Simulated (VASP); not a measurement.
# Settings for MnSb: band structure

MnSb, P6_3/mmc (no. 194), 4 atoms in the cell. PBE, DFT+U; PAW potentials Sb, Mn_pv (PBE set). VASP 6.6.1.

Wanted: band energies at the path's corners within 0.006 eV.

What the run is for: bands; Accuracy asked: tight; Route: KPOINTS_OPT.

Band energies at the path's corners: counted from the Fermi level of the mesh, whose own shifts they hold.

POSCAR:
```
MnSb
1.0
    4.1500000000      0.0000000000      0.0000000000
   -2.0750000000      3.5940054257      0.0000000000
    0.0000000000      0.0000000000      5.7800000000
Sb Mn
2 2
Direct
    0.6666666667      0.3333333333      0.7500000000
    0.3333333333      0.6666666667      0.2500000000
    0.0000000000      0.0000000000      0.5000000000
    0.0000000000      0.0000000000      0.0000000000
```

The series start from Plane-wave cutoff (eV): 310; Smearing width (eV): 0.03; k-point mesh: 8 × 8 × 5; Electronic threshold (eV): 1e-6; Bands in all (NBANDS): 40; Aspherical gradient terms in the spheres (LASPH): yes. Each series keeps the choices made before it, and each single choice may use up half of a tolerance.

## Plane-wave cutoff (eV)

| Plane-wave cutoff (eV) | Band energies at the path's corners, largest deviation (eV) | Time (s) |
|---|---|---|
| 220 | 0.1832 | 45 |
| 270 | 0.0035 | 47 |
| 310 | 0.0168 | 49 |
| 350 | 0.0105 | 83 |
| 430 | 0.0010 | 87 |
| 540 (reference) | 0.0000 | 131 |

Chosen: 430, the loosest value from which every tighter one stays within half of the tolerance.

## Smearing width (eV)

| Smearing width (eV) | Band energies at the path's corners, largest deviation (eV) | Time (s) |
|---|---|---|
| 0.15 | 0.0238 | 86 |
| 0.1 | 0.0169 | 84 |
| 0.07 | 0.0163 | 84 |
| 0.05 | 0.0158 | 85 |
| 0.03 | 0.0107 | 87 |
| 0.02 (reference) | 0.0000 | 84 |

Chosen: 0.02; the next looser run is off by more than half of the tolerance, so convergence isn't shown beyond this value.

Width and k mesh depend on each other, and this series ran on another mesh than the final one.

## k-point mesh

| k-point mesh | Band energies at the path's corners, largest deviation (eV) | Time (s) |
|---|---|---|
| 3 × 3 × 2 | 0.1608 | 60 |
| 4 × 4 × 3 | 0.1420 | 63 |
| 5 × 5 × 4 | 0.0191 | 80 |
| 7 × 7 × 4 | 0.0132 | 89 |
| 8 × 8 × 5 | 0.0267 | 84 |
| 10 × 10 × 7 | 0.0527 | 109 |
| 12 × 12 × 8 (reference) | 0.0000 | 173 |

Chosen: 12 × 12 × 8; the next looser run is off by more than half of the tolerance, so convergence isn't shown beyond this value.

## Electronic threshold (eV)

| Electronic threshold (eV) | Band energies at the path's corners, largest deviation (eV) | Time (s) |
|---|---|---|
| 0.001 | 0.0099 | 117 |
| 0.0001 | 0.0021 | 124 |
| 1e-5 | 0.0008 | 132 |
| 1e-6 | 0.0002 | 173 |
| 1e-7 (reference) | 0.0000 | 163 |

Chosen: 0.0001.

## Bands in all (NBANDS)

| Bands in all (NBANDS) | Band energies at the path's corners, largest deviation (eV) | Time (s) |
|---|---|---|
| 28 | 0.0008 | 89 |
| 29 | 0.0008 | 91 |
| 30 | 0.0008 | 94 |
| 32 | 0.0006 | 93 |
| 40 | 0.0004 | 124 |
| 50 (reference) | 0.0000 | 145 |

Chosen: 28.

## Aspherical gradient terms in the spheres (LASPH)

| Aspherical gradient terms in the spheres (LASPH) | Band energies at the path's corners, largest deviation (eV) | Time (s) |
|---|---|---|
| yes | 0.0000 | 89 |
| no | 0.0099 | 79 |

Chosen: yes; no other choice that stays within half of the tolerance saves 30 % of the time.

## All choices together

| Input | Band energies at the path's corners, largest deviation (eV) | Time (s) |
|---|---|---|
| the program's defaults (naive) | 0.1089 | 15 |
| chosen settings | 0.0032 | 89 |
| reference settings throughout | 0.0000 | 269 |

The chosen settings stay within the tolerance of the reference run, but the reference itself isn't shown to be converged in: Smearing width (eV), k-point mesh.

## The input

INCAR:
```
  GGA = PE
  ISPIN = 2
  MAGMOM = 0 0 4 4
  LORBIT = 11
  LDAU = T
  LDAUTYPE = 2
  LDAUL = -1 2
  LDAUU = 0 6
  LDAUJ = 0 0
  ISMEAR = -1
  SIGMA = 0.02
  LWAVE = F
  LCHARG = F
  NBANDS = 28
  PREC = Accurate
  LASPH = T
  LREAL = F
  ALGO = Normal
  EDIFF = 1E-4
  NELM = 200
  GGA_COMPAT = F
  ENCUT = 430
  LMAXMIX = 4
  KPAR = 2
```

KPOINTS:
```
Automatic mesh
0
Gamma
  12 12 8
  0 0 0
```

KPOINTS_OPT:
```
path GMKGALHA,LM,KH
12
line-mode
reciprocal
 0.0000000000  0.0000000000  0.0000000000  G
 0.5000000000  0.0000000000  0.0000000000  M

 0.5000000000  0.0000000000  0.0000000000  M
 0.3333333333  0.3333333333  0.0000000000  K

 0.3333333333  0.3333333333  0.0000000000  K
 0.0000000000  0.0000000000  0.0000000000  G

 0.0000000000  0.0000000000  0.0000000000  G
 0.0000000000  0.0000000000  0.5000000000  A

 0.0000000000  0.0000000000  0.5000000000  A
 0.5000000000  0.0000000000  0.5000000000  L

 0.5000000000  0.0000000000  0.5000000000  L
 0.3333333333  0.3333333333  0.5000000000  H

 0.3333333333  0.3333333333  0.5000000000  H
 0.0000000000  0.0000000000  0.5000000000  A

 0.5000000000  0.0000000000  0.5000000000  L
 0.5000000000  0.0000000000  0.0000000000  M

 0.3333333333  0.3333333333  0.0000000000  K
 0.3333333333  0.3333333333  0.5000000000  H
```

Commands:
```
cat potpaw_PBE.64/Sb/POTCAR potpaw_PBE.64/Mn_pv/POTCAR > POTCAR
mpirun -np 2 vasp_std > vasp.out
```

Limits: The moments start parallel; another order may lie lower; spin-orbit coupling is off, though it shifts bands of the heavy elements by a tenth of an eV or more.

The chosen input took VASP 6.6.1 89 s on 2 cores (Intel Xeon 6975P-C (Granite Rapids)), a shared host.

## An input that fails: fixed density asked without a density file (and a path of k points in place of the mesh)

VASP's message: ERROR: charge density could not be read from file CHGCAR for ICHARG>10.

Changes against the starting input:
```
- NELM = 200
+ NELM = 99
+ ICHARG = 11
```
